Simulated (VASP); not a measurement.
# Zn3Ag (P-6m2) in VASP: further runs, part 2 of 2

VASP 6.6.1. Earlier steps stand in the parts before.

**4. Single point, r2SCAN (14.08 Å³/atom)**

This run uses another cell than the first one, of 14.08 Å³/atom.

File POSCAR:

```
Zn3Ag
1.0
    2.7702892193      0.0000000000      0.0000000000
   -1.3851446097      2.3991408398      0.0000000000
    0.0000000000      0.0000000000      8.4754827429
Zn Ag
3 1
Direct
    0.6666666667      0.3333333333      0.5000000000
    0.3333333333      0.6666666667      0.2573917948
    0.3333333333      0.6666666667      0.7426082052
    0.6666666667      0.3333333333      0.0000000000
```

File INCAR.step1:

```
SYSTEM = Zn3Ag
ALGO = Normal
EDIFF = 1E-4
ENCUT = 520
GGA = PE
ISMEAR = 0
LASPH = .TRUE.
LCHARG = .FALSE.
LREAL = .FALSE.
LWAVE = .TRUE.
NBANDS = 32
NELM = 100
PREC = Accurate
SIGMA = 0.1
```

File INCAR.step2:

```
SYSTEM = Zn3Ag
ALGO = Normal
EDIFF = 1E-6
ENCUT = 520
ISIF = 2
ISMEAR = 0
ISTART = 1
LASPH = .TRUE.
LCHARG = .FALSE.
LMIXTAU = .TRUE.
LREAL = .FALSE.
LWAVE = .FALSE.
METAGGA = R2SCAN
NBANDS = 32
NELM = 100
PREC = Accurate
SIGMA = 0.1
```

File KPOINTS:

```
k-points
0
G
  18 18 6
  0 0 0
```

Potentials or basis: VASP PAW PBE potentials, release 64 (Zn, Ag).

Command:

```bash
> cat potpaw_PBE.64/Zn/POTCAR potpaw_PBE.64/Ag/POTCAR > POTCAR
> cp INCAR.step1 INCAR
> mpirun -np 1 vasp_std > vasp.out
> cp INCAR.step2 INCAR
> mpirun -np 1 vasp_std > vasp.out
```

OUTCAR:

```text
SYSTEM = Zn3Ag
   EDIFF = 1E-6
   ENCUT = 520
   ISIF = 2
   ISMEAR = 0
   ISTART = 1
   LASPH = .TRUE.
   LREAL = .FALSE.
   METAGGA = R2SCAN
   NELM = 100
   PREC = Accurate

 ion  position               nearest neighbor table
   1  0.667  0.333  0.500-   2 2.61   3 2.61   2 2.61   3 2.61   2 2.61   3 2.61
   2  0.333  0.667  0.257-   1 2.61   1 2.61   1 2.61   4 2.71   4 2.71   4 2.71
   3  0.333  0.667  0.743-   1 2.61   1 2.61   1 2.61   4 2.71   4 2.71   4 2.71
[... 1043 lines left out ...]
  Direction    XX          YY          ZZ          XY          YZ          ZX
  --------------------------------------------------------------------------------------
  -------------------------------------------------------------------------------------
  Total        2.6254134      2.6254134      2.7213046     -0.0000000     -0.0000000      0.0000000
  in kB       74.6728944     74.6728944     77.4002641     -0.0000000     -0.0000000      0.0000000
  external PRESSURE =      75.5820176 kB  Pullay stress =       0.0000000 kB

 VOLUME and BASIS-vectors are now :
 -----------------------------------------------------------------------------
  energy-cutoff  :      520.00
  volume of cell :       56.33
      direct lattice vectors                 reciprocal lattice vectors
     2.770289219  0.000000000  0.000000000     0.360973141  0.208407940  0.000000000
    -1.385144610  2.399140840  0.000000000     0.000000000  0.416815880  0.000000000
     0.000000000  0.000000000  8.475482743     0.000000000  0.000000000  0.117987380

 POSITION                                       TOTAL-FORCE (eV/Angst)
 -----------------------------------------------------------------------------------
      1.38514      0.79971      4.23774        -0.000000      0.000000      0.000000
     -0.00000      1.59943      2.18152         0.000000      0.000000     -0.011349
     -0.00000      1.59943      6.29396         0.000000     -0.000000      0.011349
      1.38514      0.79971      0.00000        -0.000000      0.000000      0.000000
 -----------------------------------------------------------------------------------
    total drift:                                0.000005     -0.000003     -0.000000

  FREE ENERGIE OF THE ION-ELECTRON SYSTEM (eV)
  ---------------------------------------------------
  free  energy   TOTEN  =       -48.0642795749 eV

  energy  without entropy=      -48.0602496584  energy(sigma->0) =      -48.06226462
```

OSZICAR.step1:

```text
N       E                     dE             d eps       ncg     rms          rms(c)
DAV:   1     0.328342396175E+03    0.32834E+03   -0.22416E+04  9544   0.223E+03
DAV:   2     0.144946822847E+02   -0.31385E+03   -0.29328E+03  9528   0.424E+02
DAV:   3    -0.641302395662E+01   -0.20908E+02   -0.20703E+02 10816   0.118E+02
DAV:   4    -0.667268389859E+01   -0.25966E+00   -0.25960E+00 10440   0.135E+01
DAV:   5    -0.667486349078E+01   -0.21796E-02   -0.21796E-02 11064   0.105E+00    0.947E+00
DAV:   6    -0.599126136392E+01    0.68360E+00   -0.23721E+00 10944   0.227E+01    0.640E+00
DAV:   7    -0.595561014349E+01    0.35651E-01   -0.12761E-01 10760   0.563E+00    0.301E+00
DAV:   8    -0.594405377597E+01    0.11556E-01   -0.23095E-02 11120   0.497E+00    0.273E-01
DAV:   9    -0.594333538132E+01    0.71839E-03   -0.38864E-03 11832   0.275E+00    0.854E-02
DAV:  10    -0.594339242002E+01   -0.57039E-04   -0.13900E-03 10688   0.320E-01    0.343E-02
DAV:  11    -0.594339309895E+01   -0.67893E-06   -0.33555E-05  5304   0.231E-01
   1 F= -.59433931E+01 E0= -.59412575E+01  d E =-.427112E-02
```

It took 5.3 min on 1 thread of Intel Xeon 6975P-C (Granite Rapids), shared host; peak memory 0.36 GiB.

What came out:

* Free energy: -48.0643 eV
* Pressure: 7.6 GPa
* Largest force: 0.011 eV/Å
* Band gap on the k mesh: zero (an odd number of electrons rules out a gap without spin polarisation)

Forces on the atoms (eV/Å):
```
Zn   0.000  0.000  0.000
Zn   0.000  0.000 -0.011
Zn   0.000  0.000  0.011
Ag   0.000  0.000  0.000
```

Levels at points of the mesh, in eV from the Fermi level:
```tsv
k point	band 22	band 23	band 24	band 25	band 26	band 27
(0.00, 0.00, 0.00)	-4.43	-4.43	-2.30	1.38	10.57	11.57
(0.50, 0.00, 0.00)	-2.49	-2.23	-0.95	0.66	2.20	5.21
(0.00, 0.00, 0.50)	-4.67	-4.43	-4.43	4.66	5.61	15.83
(0.50, 0.00, 0.50)	-2.99	-2.13	-1.09	2.27	2.41	3.26
```

Caveat: the cell stands under pressure; the PAW data sets were made with another functional, which shifts forces and pressure a little.

**5. Single point, r2SCAN (15.43 Å³/atom)**

This run uses another cell than the first one, of 15.43 Å³/atom.

File POSCAR:

```
Zn3Ag
1.0
    2.8680531524      0.0000000000      0.0000000000
   -1.4340265762      2.4838068894      0.0000000000
    0.0000000000      0.0000000000      8.6646225294
Zn Ag
3 1
Direct
    0.6666666667      0.3333333333      0.5000000000
    0.3333333333      0.6666666667      0.2559610011
    0.3333333333      0.6666666667      0.7440389989
    0.6666666667      0.3333333333      0.0000000000
```

File INCAR.step1:

```
SYSTEM = Zn3Ag
PREC     = Accurate       ! precision mode
ENCUT    = 520            ! plane-wave cutoff, eV
ISMEAR   = 0              ! smearing method
SIGMA    = 0.1            ! smearing width, eV
LREAL    = .False.        ! projectors in reciprocal space
LASPH    = .True.         ! aspherical terms in the spheres
NELM     = 60             ! most SCF steps
NBANDS   = 32             ! bands
GGA      = PE             ! functional
ALGO     = Normal         ! electronic algorithm
EDIFF    = 1E-4           ! SCF threshold, eV
LWAVE    = .True.         ! write WAVECAR
LCHARG   = .False.        ! write CHGCAR
```

File INCAR.step2:

```
SYSTEM = Zn3Ag
PREC     = Accurate       ! precision mode
ENCUT    = 520            ! plane-wave cutoff, eV
EDIFF    = 1E-6           ! SCF threshold, eV
ISMEAR   = 0              ! smearing method
SIGMA    = 0.1            ! smearing width, eV
LREAL    = .False.        ! projectors in reciprocal space
LASPH    = .True.         ! aspherical terms in the spheres
NELM     = 60             ! most SCF steps
ALGO     = Normal         ! electronic algorithm
ISIF     = 2              ! what is computed and relaxed
LWAVE    = .False.        ! write WAVECAR
LCHARG   = .False.        ! write CHGCAR
METAGGA  = R2SCAN         ! meta-GGA
LMIXTAU  = .True.       
NBANDS   = 32             ! bands
ISTART   = 1
```

File KPOINTS:

```
regular mesh
0
Gamma
  18 18 6
  0 0 0
```

Potentials or basis: VASP PAW PBE potentials, release 64 (Zn, Ag).

Command:

```bash
> cat potpaw_PBE.64/Zn/POTCAR potpaw_PBE.64/Ag/POTCAR > POTCAR
> cp INCAR.step1 INCAR
> mpirun -np 1 vasp_std > vasp.out
> cp INCAR.step2 INCAR
> mpirun -np 1 vasp_std > vasp.out
```

OUTCAR:

```text
SYSTEM = Zn3Ag
   PREC = Accurate
   ENCUT = 520
   EDIFF = 1E-6
   ISMEAR = 0
   LREAL = .False.
   LASPH = .True.
   NELM = 60
   ISIF = 2
   METAGGA = R2SCAN
   ISTART = 1

 ion  position               nearest neighbor table
   1  0.667  0.333  0.500-   2 2.69   3 2.69   2 2.69   3 2.69   2 2.69   3 2.69
   2  0.333  0.667  0.256-   1 2.69   1 2.69   1 2.69   4 2.77   4 2.77   4 2.77
   3  0.333  0.667  0.744-   1 2.69   1 2.69   1 2.69   4 2.77   4 2.77   4 2.77
   4  0.667  0.333  0.000-   2 2.77   3 2.77   2 2.77   3 2.77   2 2.77   3 2.77

  LATTYP: Found a hexagonal cell.
 ALAT       =     2.8680531524
 C/A-ratio  =     3.0210815731

  Lattice vectors:

 A1 = (   2.8680531524,   0.0000000000,   0.0000000000)
 A2 = (  -1.4340265762,   2.4838068894,   0.0000000000)
 A3 = (   0.0000000000,   0.0000000000,   8.6646225294)

Analysis of symmetry for initial positions (statically):
=====================================================================
 Subroutine PRICEL returns:
 Original cell was already a primitive cell.
[... 172 lines left out ...]

  energy without entropy =      -48.12933219  energy(sigma->0) =      -48.13160616

 E-fermi :   4.5608     XC(G=0): -12.8648

 val. band max:        4.5601887557   @ k =   0.2778   0.1667   0.5000
 cond. band min:       4.5749293932   @ k =   0.3889   0.1667   0.0000
 fundamental gap:      0.0147406375
 Fermi energy:         4.5607731377

 k-point     1 :       0.0000    0.0000    0.0000
  band No.  band energies     occupation
      1      -5.8853      2.00000
      2      -4.1283      2.00000
      3      -4.0415      2.00000
      4      -3.4066      2.00000
      5      -3.3772      2.00000
      6      -3.3771      2.00000
[... 829 lines left out ...]
     31      13.3046      0.00000
     32      13.3990      0.00000

 [... further k-points ...]

------------------------ aborting loop because EDIFF is reached ----------------------------------------

  FORCE on cell =-STRESS in cart. coord.  units (eV):
  Direction    XX          YY          ZZ          XY          YZ          ZX
  --------------------------------------------------------------------------------------
  -------------------------------------------------------------------------------------
  Total       -0.8683751     -0.8683751     -0.8616710      0.0000000      0.0000000      0.0000000
  in kB      -22.5404871    -22.5404871    -22.3664682      0.0000000      0.0000000      0.0000000
  external PRESSURE =     -22.4824808 kB  Pullay stress =       0.0000000 kB

 VOLUME and BASIS-vectors are now :
 -----------------------------------------------------------------------------
  energy-cutoff  :      520.00
  volume of cell :       61.72
      direct lattice vectors                 reciprocal lattice vectors
     2.868053152  0.000000000  0.000000000     0.348668573  0.201303894  0.000000000
    -1.434026576  2.483806889  0.000000000     0.000000000  0.402607789  0.000000000
     0.000000000  0.000000000  8.664622529     0.000000000  0.000000000  0.115411837

 POSITION                                       TOTAL-FORCE (eV/Angst)
 -----------------------------------------------------------------------------------
      1.43403      0.82794      4.33231         0.000000      0.000000      0.000000
     -0.00000      1.65587      2.21781         0.000000     -0.000000     -0.006204
     -0.00000      1.65587      6.44682        -0.000000      0.000000      0.006204
      1.43403      0.82794      0.00000         0.000000      0.000000      0.000000
 -----------------------------------------------------------------------------------
    total drift:                                0.000005     -0.000003      0.000000

  FREE ENERGIE OF THE ION-ELECTRON SYSTEM (eV)
  ---------------------------------------------------
  free  energy   TOTEN  =       -48.1338801282 eV

  energy  without entropy=      -48.1293321889  energy(sigma->0) =      -48.13160616
```

OSZICAR.step1:

```text
N       E                     dE             d eps       ncg     rms          rms(c)
DAV:   1     0.326982944567E+03    0.32698E+03   -0.22372E+04  9504   0.217E+03
DAV:   2     0.146527254445E+02   -0.31233E+03   -0.29220E+03  9472   0.419E+02
DAV:   3    -0.651033831527E+01   -0.21163E+02   -0.20944E+02 10960   0.117E+02
DAV:   4    -0.678629933747E+01   -0.27596E+00   -0.27589E+00 10296   0.137E+01
DAV:   5    -0.678852110563E+01   -0.22218E-02   -0.22217E-02 10872   0.106E+00    0.756E+00
DAV:   6    -0.619592332358E+01    0.59260E+00   -0.22052E+00 10944   0.208E+01    0.537E+00
DAV:   7    -0.617007218441E+01    0.25851E-01   -0.11052E-01 10744   0.497E+00    0.279E+00
DAV:   8    -0.615980517238E+01    0.10267E-01   -0.23484E-02 11072   0.414E+00    0.327E-01
DAV:   9    -0.615908783801E+01    0.71733E-03   -0.36095E-03 11648   0.264E+00    0.957E-02
DAV:  10    -0.615913699348E+01   -0.49155E-04   -0.12502E-03 10576   0.332E-01    0.355E-02
DAV:  11    -0.615913900264E+01   -0.20092E-05   -0.31268E-05  5384   0.136E-01
   1 F= -.61591390E+01 E0= -.61566765E+01  d E =-.492500E-02
```

Wall time 5.9 min (1 thread of Intel Xeon 6975P-C (Granite Rapids), shared host); peak memory 0.38 GiB.

Results:

| Property | Result |
| --- | --- |
| Free energy | -48.1339 eV |
| Pressure | -2.2 GPa |
| Largest force | 0.006 eV/Å |
| Band gap on the k mesh | zero (an odd number of electrons rules out a gap without spin polarisation) |

Forces on the atoms (eV/Å):
```
Zn   0.000  0.000  0.000
Zn   0.000  0.000 -0.006
Zn   0.000  0.000  0.006
Ag   0.000  0.000  0.000
```

Caveat: the PAW data sets were made with another functional, which shifts forces and pressure a little.

**6. The runs side by side**

```csv
cell,k mesh,gap on the mesh (eV),pressure (GPa),largest force (eV/Å)
"a = 2.902, b = 2.902, c = 8.708 Å, angles 90.0, 90.0, 120.0°, 4 atoms, atomic positions A",18 × 18 × 6,none,-4.5,-
"a = 2.847, b = 2.847, c = 8.558 Å, angles 90.0, 90.0, 120.0°, 4 atoms, atomic positions B",9 × 9 × 2,none,-0.1,0.07
"a = 2.770, b = 2.770, c = 8.475 Å, angles 90.0, 90.0, 120.0°, 4 atoms, atomic positions C",18 × 18 × 6,none,7.6,0.01
"a = 2.868, b = 2.868, c = 8.665 Å, angles 90.0, 90.0, 120.0°, 4 atoms, atomic positions D",18 × 18 × 6,none,-2.2,0.01
```

Alike in all rows: task single point; level r2SCAN; potentials or basis VASP PAW PBE potentials, release 64 (Zn, Ag); no spin polarisation; cutoff (eV) 520; smearing gaussian 0.1 eV.

Caveats: some runs use coarse meshes; the PAW data sets were made with another functional, which shifts forces and pressure a little; the cell stands under tension (at least some runs); the cell stands under pressure (at least some runs).

Total energies depend on the potentials used, so only differences within one code and one set of settings carry meaning.

The gap in the log of VASP goes by the Fermi energy; the results here count the filled bands.